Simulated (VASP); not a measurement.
# V3HgN: a set of VASP runs

Several runs on V3HgN, each with its own level, job or cell. The steps: relaxation of the start cell, second relaxation, reference run, full relaxation (r2SCAN + D4, through ASE), changed input, total and projected DOS (vdW-DF-cx), single point with fields (LDA + U, atoms displaced), changed input and a single point (PBEsol + D3, cell strained, through ASE). The cell is invented: it takes the structure of a Materials Project entry for Mn3HgN (space group 221 there), with some of its atoms replaced by other elements, volume scaled by an estimate. It may not be a known or stable phase. Left out of this account: 1 further run (relaxation: it ended without a result to show).

Calculated with VASP 6.6.1; PBE, spin-polarised from a ferromagnetic start; plane waves and PAW (Hg, V_sv, N), in the first sound run; inputs show where later runs differ.

This is a report of a sequence of runs, with most program output left out.

## 1. Set-up

Before any relaxation, the start is as follows. Symmetry: Pm-3m, No. 221, cubic system. The conventional cell has a = 3.973 Å, b = 3.973 Å, c = 3.973 Å, α = 90.00°, β = 90.00°, γ = 90.00°. Hg has 12 V at 2.81 Å nearest. Nearest to V lie 2 N at 1.99 Å. Nearest to N lie 6 V at 1.99 Å. It derives from Mn3HgN. it takes the structure of a Materials Project entry for Mn3HgN (space group 221 there), with some of its atoms replaced by other elements, volume scaled by an estimate. Farther neighbours and most contacts between anions are not listed.

Coordinates:

```cif
data_structure
_symmetry_space_group_name_H-M 'Pm-3m'
_symmetry_Int_Tables_number 221
_cell_length_a 3.9731
_cell_length_b 3.9731
_cell_length_c 3.9731
_cell_angle_alpha 90.000
_cell_angle_beta 90.000
_cell_angle_gamma 90.000
_cell_volume 62.72
loop_
_atom_site_label
_atom_site_type_symbol
_atom_site_symmetry_multiplicity
_atom_site_Wyckoff_symbol
_atom_site_fract_x
_atom_site_fract_y
_atom_site_fract_z
_atom_site_occupancy
Hg1 Hg 1 b 0.50000 0.50000 0.50000 1
V1 V 3 d 0.50000 0.00000 0.00000 1
N1 N 1 a 0.00000 0.00000 0.00000 1
```

## 2. Relaxation of the start cell

Properties are meant for the cell that this level of theory prefers, so cell and atoms are relaxed first (ISIF = 3) until forces and stress are small; EDIFFG sets the threshold. PBE, the usual starting point, adds the gradient of the density.

INCAR reads:

```
SYSTEM = V3HgN
PREC = Accurate
ENCUT = 520
EDIFF = 1E-06
NELM = 100
ISMEAR = -1
SIGMA = 0.05
LREAL = .FALSE.
ALGO = Normal
GGA = PE
NBANDS = 37
ISPIN = 2
MAGMOM = 0 2 2 2 0
LMAXMIX = 4
LORBIT = 11
LWAVE = .FALSE.
LCHARG = .FALSE.
KPAR = 2
IBRION = 2
NSW = 60
ISIF = 3
EDIFFG = -0.01
```

POSCAR reads:

```
V3HgN
1.0
    3.9731170000      0.0000000000      0.0000000000
    0.0000000000      3.9731170000      0.0000000000
    0.0000000000      0.0000000000      3.9731170000
Hg V N
1 3 1
Direct
    0.5000000000      0.5000000000      0.5000000000
    0.5000000000      0.0000000000      0.0000000000
    0.0000000000      0.5000000000      0.0000000000
    0.0000000000      0.0000000000      0.5000000000
    0.0000000000      0.0000000000      0.0000000000
```

KPOINTS reads:

```
Automatic mesh
0
Gamma
7 7 7
0 0 0
```

PAW data sets: Hg, V_sv and N (PBE family, release 64).

Launch:

```bash
mpirun -np 2 vasp_std
```

The job ended after 76 s (2 MPI ranks of Intel Xeon 6975P-C (Granite Rapids), shared host; peak memory 0.45 GiB).

The moments of the start collapse, so the state is non-magnetic; other starts or orders were not tried. LASPH is off, so gradient terms of the non-spherical density inside the spheres are left out; for open d or f shells this can shift gaps and moments. The run keeps the 48 symmetry operations of its start, so it cannot find a distortion of lower symmetry.

The steps of the relaxation:

| step | energy less that of the first step (eV) | largest force (eV/Å) | pressure (GPa) | volume (Å³) |
| --- | --- | --- | --- | --- |
| 1 | 0.0000 | 0.0000 | 7.13 | 62.72 |
| 2 | 0.0433 | 0.0000 | -8.61 | 67.92 |
| 3 | -0.0448 | 0.0000 | -0.07 | 64.82 |

| conventional cell, symmetrised | before | after | change |
| --- | --- | --- | --- |
| a (Å) | 3.973 | 4.017 | +1.1 % |
| b (Å) | 3.973 | 4.017 | +1.1 % |
| c (Å) | 3.973 | 4.017 | +1.1 % |
| volume (Å³/atom) | 12.54 | 12.96 | +3.3 % |

Final coordinates:

```
Hg V N
1.0
     4.01693    0.00000    0.00000
     0.00000    4.01693    0.00000
     0.00000    0.00000    4.01693
Hg V N
1 3 1
Direct
  0.50000 0.50000 0.50000
  0.50000 0.00000 0.00000
  0.00000 0.50000 0.00000
  0.00000 0.00000 0.50000
  0.00000 0.00000 0.00000
```

Numbers from this step:

```
electrons                       : 56
bands                           : 37
irreducible k-points            : 20
symmetry operations             : 48
free energy (TOTEN)             : -37.49 eV
energy at zero smearing         : -37.46 eV
Fermi energy                    : 8.803 eV
pressure                        : -0.06634 GPa
metallic                        : yes
SCF cycles over all ionic steps : 36
```

The spin moment in the PAW sphere vanishes on all atoms.

It ends with forces that vanish by symmetry and a pressure of -0.07 GPa.

## 3. Second relaxation

The basis stayed that of the start cell while the cell moved. A rerun from the cell reached resets it; the error of the finite cutoff stays.

INCAR is that of step 2.

POSCAR, as its differences from that of step 2:

```diff
@@ -2,5 +2,5 @@
 1.0
-    3.9731170000      0.0000000000      0.0000000000
-    0.0000000000      3.9731170000      0.0000000000
-    0.0000000000      0.0000000000      3.9731170000
+    4.0169311694      0.0000000000      0.0000000000
+    0.0000000000      4.0169311694      0.0000000000
+    0.0000000000      0.0000000000      4.0169311694
 Hg V N
```

KPOINTS is that of step 2.

Launch:

```bash
mpirun -np 2 vasp_std
```

Wall time 37 s (2 MPI ranks); peak memory 0.43 GiB; 49 s of CPU time.

Little changed from the start: no atom moved by 0.005 Å and no cell edge by 0.1 %.

This step gave:

| Quantity | Value |
| --- | --- |
| pressure | -0.02233 GPa |
| SCF cycles over all ionic steps | 18 |

It ends with forces that vanish by symmetry and a pressure of -0.02 GPa. The volume moved by under 0.01 %: the run met its threshold at the first step.

## 4. Reference run

A single point writes out density, ELF and potential.

INCAR, as its differences from that of step 3:

```diff
@@ -16,7 +16,5 @@
 LWAVE = .FALSE.
-LCHARG = .FALSE.
-KPAR = 2
-IBRION = 2
-NSW = 60
-ISIF = 3
-EDIFFG = -0.01
+LCHARG = .TRUE.
+ISIF = 2
+LELF = .TRUE.
+LVHAR = .TRUE.
```

POSCAR is that of step 3.

KPOINTS is that of step 3.

Launch:

```bash
mpirun -np 2 vasp_std
```

It took 41 s on 2 MPI ranks; peak memory 0.33 GiB; 55 s of CPU time.

With spin, VASP writes an ELF for each channel.

This step gave:

```yaml
scf_cycles: 18
bands: 38
pressure: -0.01926 GPa
```

Valence density in the ac plane at fractional y = 0.000, with atoms of V and N within 0.2 Å of it. It is the smooth field of the valence electrons, not physical close to the nuclei.

Values in e/Å³, 14 rows by 14 columns, each cell a mean:
```
 3  3  1  1  1  4 10 11  8  3  1  1  2  3
 2  2  1  0  1  2  5  6  4  1  0  1  1  2
 1  1  0  0  0  0  1  1  1  0  0  0  1  1
 1  1  0  0  0  0  0  0  0  0  0  0  0  1
 4  2  1  0  0  0  0  0  0  0  0  0  1  3
 9  7  2  1  0  0  0  0  0  0  0  1  4  8
14 10  3  1  0  0  0  0  0  0  0  1  6 11
12  9  3  1  0  0  0  0  0  0  0  1  5 10
 5  3  1  0  0  0  0  0  0  0  0  0  2  4
 1  1  0  0  0  0  0  0  0  0  0  0  1  1
 1  1  0  0  0  0  1  1  1  0  0  0  0  1
 1  1  1  0  0  1  3  3  2  1  0  0  1  1
 3  3  1  1  1  3  9 10  7  2  1  1  2  3
 4  3  1  1  1  5 12 14  9  4  1  1  2  3
```
Columns run along a (4.0 Å), rows up along c (4.0 Å). Atoms in or near the plane, at fractional coordinates: V at (0.50, 0.00), V at (0.00, 0.50), N at (0.00, 0.00).

Electrostatic potential energy in the ac plane at fractional y = 0.000, with atoms of V and N within 0.2 Å of it. With pseudopotentials it is smooth inside the atoms' cores, unlike the true potential.

Ten even steps from '0' (-63 eV) to '9' (2 eV), each cell a mean:
```
22786300137852
46897422358985
88999866789998
77899988999987
34689999999853
01479999999731
00379999998620
00479999998620
23689999999843
56899999999976
88999877789998
67998643468987
13786300147862
31685200037842
```
Columns run along a (4.0 Å; values clipped at the 3rd and 97th percentile), rows up along c (4.0 Å). Atoms in or near the plane, at fractional coordinates: V at (0.50, 0.00), V at (0.00, 0.50), N at (0.00, 0.00).

ELF of up spins in the ac plane at fractional y = 0.000, with atoms of V and N within 0.2 Å of it. It is the smooth field of the valence electrons, not physical close to the nuclei.

Ten even steps from '_' (0.16) to '@' (0.79), each cell a mean:
```
==%%@@--..**%%##%%++__++@@**
@@@@%%--__==##%%**::__==@@@@
**++==::____::--..____::==++
________..__________..______
++==..__..::....::::____::++
%%%%++..__::::::::::__..**%%
**%%**..__..::::::..__--%%##
##%%**..__::::::::..__::##%%
##**::__..::::..::::____==**
..______....______....____..
==--::..____......____::----
@@@@##::__::****++..__==%%@@
**%%@@--__**%%%%%%==__++@@%%
__**@@==..####**%%++__**@@==
```
Columns run along a (4.0 Å), rows up along c (4.0 Å). Atoms in or near the plane, at fractional coordinates: V at (0.50, 0.00), V at (0.00, 0.50), N at (0.00, 0.00).

In this run the pressure is -0.02 GPa, small enough to go on.

## 5. Full relaxation (r2SCAN + D4, through ASE), changed input

This step: r2SCAN with D4, spin-polarised from a ferrimagnetic start; plane waves and PAW (Hg, V_sv, N_s); invented cell (VASP 6.6.1).

The start need not lie at this functional's minimum. ISIF = 3 frees volume, shape and positions, and EDIFFG sets the threshold on forces and stress at which the search stops. r2SCAN adds the kinetic-energy density, costs more than a GGA and is run with LASPH. A dispersion term adds the long-range attraction that semilocal functionals lack. D4 lets the coefficients depend on atomic charges too. Some settings are moved from the usual, to see what they do.

run.py reads:

```python
import numpy as np
from ase.calculators.vasp import Vasp
from ase.io import read

atoms = read('V3HgN.cif')

calc = Vasp(
    xc='r2scan',
    pp='PBE',
    prec='Accurate',
    encut=400,
    ediff=1e-06,
    nelm=100,
    ismear=0,
    sigma=0.1,
    lreal=False,
    algo='Fast',
    ivdw=13,
    vdw_s6=1.0,
    vdw_s8=0.6018749,
    vdw_a1=0.51559235,
    vdw_a2=5.77342911,
    lasph=True,
    nbands=37,
    ispin=2,
    lmaxmix=4,
    lorbit=11,
    lwave=False,
    lcharg=False,
    kpar=2,
    ibrion=2,
    nsw=60,
    isif=3,
    ediffg=-0.01,
    potim=0.8,
    pp_version='64',
    setups={'Hg': '', 'V': '_sv', 'N': '_s'},
    kpts=(9, 9, 9),
    gamma=True,
    txt='vasp.out',
    magmom=[0.0, 2.0, -2.0, 2.0, 0.0],
)
atoms.calc = calc

print("energy (eV):", round(atoms.get_potential_energy(), 6))
print("Fermi level (eV):", round(calc.get_fermi_level(), 4))
print("forces (eV/A):")
print(np.round(atoms.get_forces(), 4))
print("stress (GPa, Voigt, tension positive):", np.round(atoms.get_stress() * 160.21766, 3))
print("magnetic moment (muB):", round(atoms.get_magnetic_moment(), 3))
print("cell (A, degrees):", np.round(atoms.cell.cellpar(), 4))
print("volume (A^3):", round(atoms.get_volume(), 4))
print("positions:")
print(np.round(atoms.get_scaled_positions(), 5))
```

V3HgN.cif reads:

```cif
data_V3HgN
_cell_length_a 4.01693117
_cell_length_b 4.01693117
_cell_length_c 4.01693117
_cell_angle_alpha 90.00000000
_cell_angle_beta 90.00000000
_cell_angle_gamma 90.00000000
_space_group_name_H-M_alt 'P1'
_space_group_name_Hall 'P 1'
_space_group_IT_number 1
loop_
_space_group_symop_operation_xyz
'x,y,z'
loop_
_atom_site_label
_atom_site_type_symbol
_atom_site_symmetry_multiplicity
_atom_site_Wyckoff_symbol
_atom_site_fract_x
_atom_site_fract_y
_atom_site_fract_z
_atom_site_occupancy
Hg1 Hg 1 a 0.5000000000 0.5000000000 0.5000000000 1
V1 V 1 a 0.5000000000 0.0000000000 0.0000000000 1
V2 V 1 a 0.0000000000 0.5000000000 0.0000000000 1
V3 V 1 a 0.0000000000 0.0000000000 0.5000000000 1
N1 N 1 a 0.0000000000 0.0000000000 0.0000000000 1
```

Potentials, in the order of the species: Hg, V_sv and N_s (PBE family, release 64).

Launch:

```bash
export ASE_VASP_COMMAND="mpirun -np 2 vasp_std"
python run.py
```

The job ended after 11 min (2 MPI ranks; peak memory 0.6 GiB).

The run was stopped at its time limit, by a STOPCAR file.

By then 1 ionic step had been finished.

## 6. Total and projected DOS (vdW-DF-cx)

This step: vdW-DF-cx, spin-polarised from a ferromagnetic start; plane waves and PAW (Hg, V_sv, N); invented cell (VASP 6.6.1).

Here the states are counted by energy and projected on the atoms. The mesh is finer than in the run before. vdW-DF-cx takes its exchange from the same plasmon model as its correlation. LUSE_VDW switches on a nonlocal correlation term for dispersion.

INCAR reads:

```
SYSTEM = V3HgN
PREC = Accurate
ENCUT = 520
EDIFF = 1E-06
NELM = 100
ISMEAR = -5
SIGMA = 0.01
LREAL = .FALSE.
ALGO = Normal
GGA = CX
AGGAC = 0
LUSE_VDW = .TRUE.
LASPH = .TRUE.
NBANDS = 46
ISPIN = 2
MAGMOM = 0 2 2 2 0
LMAXMIX = 4
LORBIT = 11
LWAVE = .FALSE.
LCHARG = .FALSE.
KPAR = 2
NEDOS = 2001
```

POSCAR is that of step 4.

KPOINTS reads:

```
Automatic mesh
0
Gamma
10 10 10
0 0 0
```

PAW data sets: Hg, V_sv and N (PBE family, release 54).

Launch:

```bash
mpirun -np 2 vasp_std
```

Run time: 2.4 min. Hardware: 2 MPI ranks; peak memory 1.1 GiB.

The PAW data sets were made with PBE, which is usual practice but a small mismatch for other functionals. At this level the cell is under a tension of 6.6 GPa, so at these settings it is away from equilibrium. With tetrahedra the forces and stress of a metal are not exact derivatives of the energy.

This step gave:

* SCF cycles: 16
* bands: 46
* irreducible k-points: 56
* free energy (TOTEN): -25.72 eV
* Fermi energy: 8.660 eV
* pressure: -6.626 GPa
* moment of the cell, from the last line of the log: 0 μB
* DOS at the Fermi level: 5.530 states/eV/cell

The density of states has structure finer than the step of the table below, so its rows give means over 0.5 eV, whole bins alone (the curve runs from -12.0 to 1.55 eV). Peaks (eV: height): total -8.03: 25.4, -7.90: 50.7, -1.74: 11.7, -0.57: 10.3, 0.12: 9.70, 1.12: 17.8; V d -1.74: 7.06, -0.57: 8.49, -0.14: 6.73, 0.12: 7.57, 0.51: 7.26, 1.12: 16.3; Hg d -8.03: 19.8, -7.90: 43.1.

States under -12.0 eV and over 1.6 eV are left out; both spin channels agree and are summed. Table of density of states by energy, zero at the Fermi level; means over each step; values in states/eV/cell:

| energy (eV) | total | V d | Hg d |
| --- | --- | --- | --- |
| -9.0 | 0 | 0 | 0 |
| -8.5 | 0.522 | 0.0275 | 0.356 |
| -8.0 | 19.6 | 0.486 | 16.0 |
| -7.5 | 3.94 | 0.0622 | 3.02 |
| -7.0 | 2.84 | 0.285 | 0.610 |
| -6.5 | 1.82 | 0.411 | 0.214 |
| -6.0 | 2.69 | 0.589 | 0.110 |
| -5.5 | 3.58 | 0.814 | 0.115 |
| -5.0 | 2.64 | 0.506 | 0.0895 |
| -4.5 | 1.52 | 0.188 | 0.0451 |
| -4.0 | 0.0519 | 0.0114 | 7.8e-4 |
| -3.5 | 0.414 | 0.131 | 0.00896 |
| -3.0 | 1.36 | 0.480 | 0.0221 |
| -2.5 | 2.14 | 0.834 | 0.0328 |
| -2.0 | 5.19 | 2.81 | 0.102 |
| -1.5 | 4.41 | 2.54 | 0.113 |
| -1.0 | 2.83 | 2.16 | 0.123 |
| -0.5 | 4.56 | 3.70 | 0.0969 |
| 0.0 | 6.90 | 5.43 | 0.155 |
| 0.5 | 5.30 | 4.40 | 0.0950 |
| 1.0 | 7.72 | 6.91 | 0.177 |

Of the states within 0.3 eV of the Fermi level, the largest shares in the PAW spheres are V d 79 %. The rest lies in smaller channels or between the spheres.

## 7. Single point with fields (LDA + U, atoms displaced), changed input

This step: LDA, DFT+U (V d 3 eV), spin-polarised from a ferromagnetic start; plane waves and PAW (Hg, V_sv, N); invented cell (VASP 6.6.1).

A single point writes out density, ELF and potential. LDA, the lowest rung, knows the local density alone. A Hubbard U penalises fractional filling of the localised shell, which semilocal functionals favour. Some settings are moved from the usual, to see what they do.

INCAR reads:

```
SYSTEM = V3HgN
PREC = Accurate
ENCUT = 520
EDIFF = 1E-06
NELM = 100
ISMEAR = 0
SIGMA = 0.01
LREAL = .FALSE.
ALGO = Normal
GGA = CA
NBANDS = 37
ISPIN = 2
MAGMOM = 0 2 2 2 0
LDAU = .TRUE.
LDAUTYPE = 2
LDAUL = -1 2 -1
LDAUU = 0 3 0
LDAUJ = 0 0 0
LDAUPRINT = 1
LASPH = .TRUE.
LMAXMIX = 4
LORBIT = 11
LWAVE = .FALSE.
LCHARG = .TRUE.
ISIF = 2
LELF = .TRUE.
LVHAR = .TRUE.
NELECT = 55.9
NELMIN = 4
```

POSCAR reads:

```
V3HgN
1.0
    4.0169311694      0.0000000000      0.0000000000
    0.0000000000      4.0169311694      0.0000000000
    0.0000000000      0.0000000000      4.0169311694
Hg V N
1 3 1
Direct
    0.5043350000      0.4978420000      0.4986170000
    0.4982750000     -0.0031040000     -0.0029910000
    0.0044520000      0.5009260000     -0.0013900000
    0.0007770000     -0.0029010000      0.5004770000
   -0.0001860000     -0.0017330000     -0.0017400000
```

KPOINTS reads:

```
Automatic mesh
0
Gamma
7 7 7
0 0 0
```

PAW data sets: Hg, V_sv and N (LDA family, release 64).

Launch:

```bash
mpirun -np 2 vasp_std
```

It took 5.2 min on 2 MPI ranks; peak memory 0.84 GiB; 7.2 min of CPU time.

The run converged; its settings lie outside those of the reference runs, so its numbers are set aside.

Settings moved from the usual: NELMIN = 4 and NELECT = 55.9.

NELECT differs from the neutral count, so the cell is charged against a uniform background: another system, not a numerical setting. NELMIN acts on the way to self-consistency or on speed; a fully converged result doesn't depend on them, though slow mixing can meet EDIFF with the stress still off.

## 8. A single point (PBEsol + D3, cell strained, through ASE)

This step: PBEsol with D3, spin-polarised from a ferromagnetic start; plane waves and PAW (Hg_sv_GW, V_sv_GW, N_GW); invented cell (VASP 6.6.1).

A single point gives energy, forces and stress at these settings. PBEsol restores the gradient expansion of exchange and is tuned for the cells of solids. D3 makes the C6 coefficients depend on coordination; zero damping switches the term off at short range.

run.py reads:

```python
import numpy as np
from ase.calculators.vasp import Vasp
from ase.io import read
from ase.dft.bandgap import bandgap

atoms = read('V3HgN.cif')

calc = Vasp(
    xc='pbesol',
    pp='PBE',
    prec='Accurate',
    encut=550,
    ediff=1e-06,
    nelm=100,
    ismear=-1,
    sigma=0.1,
    lreal=False,
    algo='Normal',
    ivdw=11,
    nbands=42,
    ispin=2,
    lmaxmix=4,
    lorbit=11,
    lwave=False,
    lcharg=False,
    kpar=2,
    isif=2,
    pp_version='64',
    setups={'Hg': '_sv_GW', 'V': '_sv_GW', 'N': '_GW'},
    kpts=(7, 7, 7),
    gamma=True,
    txt='vasp.out',
    magmom=[0.0, 2.0, 2.0, 2.0, 0.0],
)
atoms.calc = calc

print("energy (eV):", round(atoms.get_potential_energy(), 6))
print("Fermi level (eV):", round(calc.get_fermi_level(), 4))
print("forces (eV/A):")
print(np.round(atoms.get_forces(), 4))
print("stress (GPa, Voigt, tension positive):", np.round(atoms.get_stress() * 160.21766, 3))
print("magnetic moment (muB):", round(atoms.get_magnetic_moment(), 3))
gap, p1, p2 = bandgap(calc, direct=False)
print("gap on the mesh (eV):", round(gap, 4))
```

V3HgN.cif, as its differences from that of step 5:

```diff
@@ -1,8 +1,8 @@
 data_V3HgN
-_cell_length_a 4.01693117
-_cell_length_b 4.01693117
-_cell_length_c 4.01693117
-_cell_angle_alpha 90.00000000
-_cell_angle_beta 90.00000000
-_cell_angle_gamma 90.00000000
+_cell_length_a 4.03089837
+_cell_length_b 3.99927057
+_cell_length_c 4.02107391
+_cell_angle_alpha 89.96306696
+_cell_angle_beta 89.68036819
+_cell_angle_gamma 90.72348573
 _space_group_name_H-M_alt 'P1'
```

The projector-augmented-wave data sets are Hg_sv_GW, V_sv_GW and N_GW (PBE family, release 64).

Launch:

```bash
export ASE_VASP_COMMAND="mpirun -np 2 vasp_std"
python run.py
```

The job ended after 7.8 min (2 MPI ranks; peak memory 1.8 GiB).

Numbers from this step:

- SCF cycles: 20
- electrons: 64
- bands: 42
- irreducible k-points: 172
- symmetry operations: 2
- free energy (TOTEN): -48.47 eV
- energy at zero smearing: -48.37 eV
- Fermi energy: 9.824 eV
- pressure: -14.57 GPa

The pressure is -14.57 GPa and the largest force 0.000 eV/Å, so the cell is not at a minimum at these settings.

## 9. Results

* relaxed volume (PBE, 7×7×7 mesh, ferromagnetic start): 12.96 Å³/atom
* relaxed conventional cell a, b, c (PBE, 7×7×7 mesh, ferromagnetic start): 4.017, 4.017, 4.017 Å
* space group after relaxing, within 0.02 Å (held by the run) (PBE, 7×7×7 mesh, ferromagnetic start): Pm-3m (No. 221)
* pressure (PBE, 7×7×7 mesh, ferromagnetic start): -0.0193 GPa
* moment of the cell (PBE, 7×7×7 mesh, ferromagnetic start): 0 μB
* DOS at the Fermi level (vdW-DF-cx, 10×10×10 mesh, ferromagnetic start): 5.53 states/eV/cell
* pressure (PBEsol + D3, 7×7×7 mesh, cell strained, ferromagnetic start): -14.6 GPa (xx, yy, zz: -15.13, -13.85, -14.72)
* moment of the cell (PBEsol + D3, 7×7×7 mesh, cell strained, ferromagnetic start): 0 μB

What this shows: Total energies from different functionals or data sets have different zeros and can't be compared. Relaxation of the start cell: The cell grew by 3.3 % in volume. Total and projected DOS (vdW-DF-cx): The most distinct maxima of the density of states (total) lie at -8.03, -7.90, -1.74, -0.57 and 1.12 eV, the highest at -7.90 eV. Spin-orbit coupling is left out, and with elements this heavy it would split and shift bands near the Fermi level. Only the typed magnetic starts were tried, so the magnetic ground state may differ and with it the other results. No search among competing phases was made. All values are for a static lattice at zero temperature.

[Lines on the potential files, build, host, timing and source positions are cut from VASP's logs without a mark.]

[Logs are printed without paths, hosts, clocks, repeated set-up lines and the standing remarks that a program may print on its own settings, such as how far it seeks lower states.]

[Hosts, paths, dates, database ids (printed as entryN), source tags and the programs' standing remarks are cut or masked in the printed files.]

[A measured line is paired with the nearest computed mode of its activity, which favours agreement.]

[In band tables of VASP the shares of atoms and orbitals are scaled to a sum of 1 inside the atoms' spheres.]
